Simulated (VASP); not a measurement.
# LiIn (Fd-3m) in VASP: further runs

LiIn is run at these levels: r2SCAN, PBEsol; tasks: single point.

Program: VASP 6.6.1. These are calculated values, not measurements. Logs are shortened: lines on timing, memory, paths and dates and some standing lists are left out, and cuts for length are marked.

**1. The cell of the first run**

Symmetry: Fd-3m, No. 227, cubic system. Conventional cell: a = 6.866 Å, b = 6.866 Å, c = 6.866 Å, α = 90.00°, β = 90.00°, γ = 90.00°. Within 3.9 Å of Li (site symmetry -43m) lie 10 In at 2.97 to 3.43 Å and 4 Li at 2.97 Å. Within 3.9 Å of In (site symmetry -43m) lie 10 Li at 2.97 to 3.43 Å and 4 In at 2.97 Å.

**2. Single point, r2SCAN (functional r2SCAN, strained)**

POSCAR

```
LiIn
1.0
    0.0000000000      3.4327659600      3.4327659600
    3.4327659600      0.0000000000      3.4327659600
    3.4327659600      3.4327659600      0.0000000000
Li In
2 2
Direct
    0.0000000000      0.0000000000      0.0000000000
    0.2500000000      0.2500000000      0.2500000000
    0.5000000000      0.5000000000      0.5000000000
    0.7500000000      0.7500000000      0.7500000000
```

INCAR.step1

```
SYSTEM = LiIn
PREC = Accurate
ENCUT = 520
ISMEAR = 0
SIGMA = 0.1
LREAL = .FALSE.
LASPH = .TRUE.
NELM = 100
NBANDS = 24
GGA = PE
ALGO = Normal
EDIFF = 1E-4
LWAVE = .TRUE.
LCHARG = .FALSE.
```

INCAR.step2

```
SYSTEM = LiIn
PREC = Accurate
ENCUT = 520
EDIFF = 1E-6
ISMEAR = 0
SIGMA = 0.1
LREAL = .FALSE.
LASPH = .TRUE.
NELM = 100
ALGO = Normal
ISIF = 2
LWAVE = .FALSE.
LCHARG = .FALSE.
METAGGA = R2SCAN
LMIXTAU = .TRUE.
NBANDS = 24
ISTART = 1
```

KPOINTS

```
regular mesh
0
G
  12 12 12
  0 0 0
```

Potentials or basis: VASP PAW PBE potentials, release 64 (Li_sv, In_d).

Command:

```console
cat potpaw_PBE.64/Li_sv/POTCAR potpaw_PBE.64/In_d/POTCAR > POTCAR
cp INCAR.step1 INCAR
mpirun -np 1 vasp_std > vasp.out
cp INCAR.step2 INCAR
mpirun -np 1 vasp_std > vasp.out
```

OUTCAR:

```text
SYSTEM = LiIn
   PREC = Accurate
   ENCUT = 520
   EDIFF = 1E-6
   ISMEAR = 0
   LREAL = .FALSE.
   LASPH = .TRUE.
   NELM = 100
   ISIF = 2
   METAGGA = R2SCAN
   ISTART = 1

 ion  position               nearest neighbor table
   1  0.000  0.000  0.000-   4 2.97   4 2.97   4 2.97   4 2.97
   2  0.250  0.250  0.250-   3 2.97   3 2.97   3 2.97   3 2.97
   3  0.500  0.500  0.500-   2 2.97   4 2.97   2 2.97   2 2.97   2 2.97   4 2.97   4 2.97   4 2.97

   4  0.750  0.750  0.750-   1 2.97   3 2.97   3 2.97   3 2.97   3 2.97   1 2.97   1 2.97   1 2.97

  LATTYP: Found a face centered cubic cell.
 ALAT       =     6.8655319200

  Lattice vectors:

 A1 = (   0.0000000000,   3.4327659600,   3.4327659600)
 A2 = (   3.4327659600,   0.0000000000,   3.4327659600)
 A3 = (   3.4327659600,   3.4327659600,   0.0000000000)

Analysis of symmetry for initial positions (statically):
=====================================================================
 Subroutine PRICEL returns:
 Original cell was already a primitive cell.

 Routine SETGRP: Setting up the symmetry group for a
 face centered cubic supercell.

 Subroutine GETGRP returns: Found 48 space group operations
 (whereof 24 operations were pure point group operations)
 out of a pool of 48 trial point group operations.

The static configuration has the point symmetry T_d .
 The point group associated with its full space group is O_h .

Analysis of symmetry for dynamics (positions and initial velocities):
=====================================================================
 Subroutine PRICEL returns:
 Original cell was already a primitive cell.

 Routine SETGRP: Setting up the symmetry group for a
 face centered cubic supercell.

 Subroutine GETGRP returns: Found 48 space group operations
 (whereof 24 operations were pure point group operations)
 out of a pool of 48 trial point group operations.

The dynamic configuration has the point symmetry T_d .
 The point group associated with its full space group is O_h .

 Subroutine INISYM returns: Found 48 space group operations
 (whereof 24 operations are pure point group operations),
 and found     1 'primitive' translations

----------------------------------------------------------------------------------------

                                     Primitive cell

  volume of cell :      80.9026

  direct lattice vectors                    reciprocal lattice vectors
[... 91 lines left out ...]
   EDIFF  = 0.1E-05   stopping-criterion for ELM
   LREAL  =      F    real-space projection
   EDIFFG = 0.1E-04   stopping-criterion for IOM
   NSW    =      0    number of steps for IOM
   IBRION =     -1    ionic relax: 0-MD 1-quasi-New 2-CG
   NFREE  =      0    steps in history (QN), initial steepest desc. (CG)
   ISIF   =      2    stress and relaxation
   ISYM   =      2    0-nonsym 1-usesym 2-fastsym
   POTIM  = 0.5000    time-step for ionic-motion
   TEBEG  =    0.0;   TEEND  =   0.0 temperature during run
   PSTRESS=    0.0 pullay stress
   NELECT =      32.0000    total number of electrons
   NUPDOWN=      -1.0000    fix difference up-down
   EMIN   =  10.00;   EMAX   =-10.00  energy-range for DOS
   EFERMI =   0.00;   METHOD = LEGACY
   ISMEAR =     0;   SIGMA  =   0.10  broadening in eV -4-tet -1-fermi 0-gaus
   EFERMI_NEDOS =   21; number of points for ismear=-14 and -15
   IALGO  =     38    algorithm
   IMIX   =      4    mixing-type and parameters
     AMIX     =   0.40;   BMIX     =  1.00
     AMIX_MAG =   1.60;   BMIX_MAG =  1.00
  volume/ion in A,a.u.               =      20.23       136.49
  Fermi-wavevector in a.u.,A,eV,Ry     =   1.201722  2.270925 19.648656  1.444135
  Thomas-Fermi vector in A             =   2.337523
   LORBIT       =      0    0 simple, 1 ext, 2 COOP (PROOUT), +10 PAW based schemes
   METAGGA = R2SCAN    functional components
   LHFCALC =     F    Hartree Fock is set to
   AEXX    =    0.0000 exact exchange contribution
   IVDW    =     0    specifies the selected vdW correction
   LEPSILON=     F    determine dielectric tensor
   LRPA    =     F    only Hartree local field effects (RPA)
 non-spin polarized calculation
 Gauss-broadening in eV      SIGMA  =   0.10
  energy-cutoff  :      520.00
  volume of cell :       80.90
 maximum number of plane-waves:      2200
   NGX = 17   NGY = 17   NGZ = 17

 number of electron      31.9999970 magnetization

 Free energy of the ion-electron system (eV)
  ---------------------------------------------------
  ext. energy  EPLUGINS =         0.00000000
  ---------------------------------------------------
  free energy    TOTEN  =       -51.39943318 eV

  energy without entropy =      -51.39543172  energy(sigma->0) =      -51.39743245

 E-fermi :   6.3623     XC(G=0): -10.0571

 val. band max:        6.3446325503   @ k =   0.5000   0.4167   0.0000
 cond. band min:       6.3759087117   @ k =  -0.4167   0.4167   0.0000
 fundamental gap:      0.0312761615
 Fermi energy:         6.3623150253

 k-point     1 :       0.0000    0.0000    0.0000
  band No.  band energies     occupation
      1     -43.2412      2.00000
      2     -43.2256      2.00000
      3      -9.5506      2.00000
      4      -9.5506      2.00000
      5      -9.5506      2.00000
      6      -9.5023      2.00000
[... 637 lines left out ...]
     23      13.0021      0.00000
     24      15.5900      0.00000

 [... further k-points ...]

------------------------ aborting loop because EDIFF is reached ----------------------------------------

  FORCE on cell =-STRESS in cart. coord.  units (eV):
  Direction    XX          YY          ZZ          XY          YZ          ZX
  --------------------------------------------------------------------------------------
  -------------------------------------------------------------------------------------
  Total       -0.3761885     -0.3761885     -0.3761885      0.0000000      0.0000000      0.0000000
  in kB       -7.4499523     -7.4499523     -7.4499523      0.0000000      0.0000000      0.0000000
  external PRESSURE =      -7.4499523 kB  Pullay stress =       0.0000000 kB

 VOLUME and BASIS-vectors are now :
 -----------------------------------------------------------------------------
  energy-cutoff  :      520.00
  volume of cell :       80.90
      direct lattice vectors                 reciprocal lattice vectors
     0.000000000  3.432765960  3.432765960    -0.145655138  0.145655138  0.145655138
     3.432765960  0.000000000  3.432765960     0.145655138 -0.145655138  0.145655138
     3.432765960  3.432765960  0.000000000     0.145655138  0.145655138 -0.145655138

 POSITION                                       TOTAL-FORCE (eV/Angst)
 -----------------------------------------------------------------------------------
      0.00000      0.00000      0.00000        -0.000000      0.000000      0.000000
      1.71638      1.71638      1.71638        -0.000000     -0.000000     -0.000000
      3.43277      3.43277      3.43277         0.000000      0.000000      0.000000
      5.14915      5.14915      5.14915        -0.000000      0.000000     -0.000000
 -----------------------------------------------------------------------------------
    total drift:                                0.000000      0.000000      0.000000

  FREE ENERGIE OF THE ION-ELECTRON SYSTEM (eV)
  ---------------------------------------------------
  free  energy   TOTEN  =       -51.3994331832 eV

  energy  without entropy=      -51.3954317218  energy(sigma->0) =      -51.39743245
```

OUTCAR.step1:

```text
SYSTEM = LiIn
   PREC = Accurate
   ENCUT = 520
   ISMEAR = 0
   LREAL = .FALSE.
   LASPH = .TRUE.
   NELM = 100
[... 878 lines left out ...]
      1.71638      1.71638      1.71638        -0.000000     -0.000000      0.000000
      3.43277      3.43277      3.43277         0.000000      0.000000     -0.000000
      5.14915      5.14915      5.14915        -0.000000     -0.000000      0.000000
 -----------------------------------------------------------------------------------
    total drift:                                0.000000      0.000000      0.000000

  FREE ENERGIE OF THE ION-ELECTRON SYSTEM (eV)
  ---------------------------------------------------
  free  energy   TOTEN  =       -10.0231840221 eV

  energy  without entropy=      -10.0189679860  energy(sigma->0) =      -10.02107600
```

Wall time 4.7 min (1 thread of Intel Xeon 6975P-C (Granite Rapids), shared host); peak memory 0.28 GiB.

What came out:

| Item | Value |
| --- | --- |
| Free energy | -51.3994 eV |
| Band gap on the k mesh | zero (band 16 reaches 6.84 eV, above the bottom of band 17 at 6.29 eV) |

Caveat: the cell differs from its parent crystal (functional r2SCAN, strained); the cutoff is under 1.25 times the usual one of these potentials, so pressure, stress and relaxed cells hold a basis-set (Pulay) error; the PAW data sets were made with another functional, which shifts forces and pressure a little; spin-orbit coupling is left out, which moves the levels of the heavy elements.

[end of part 1 of 2]
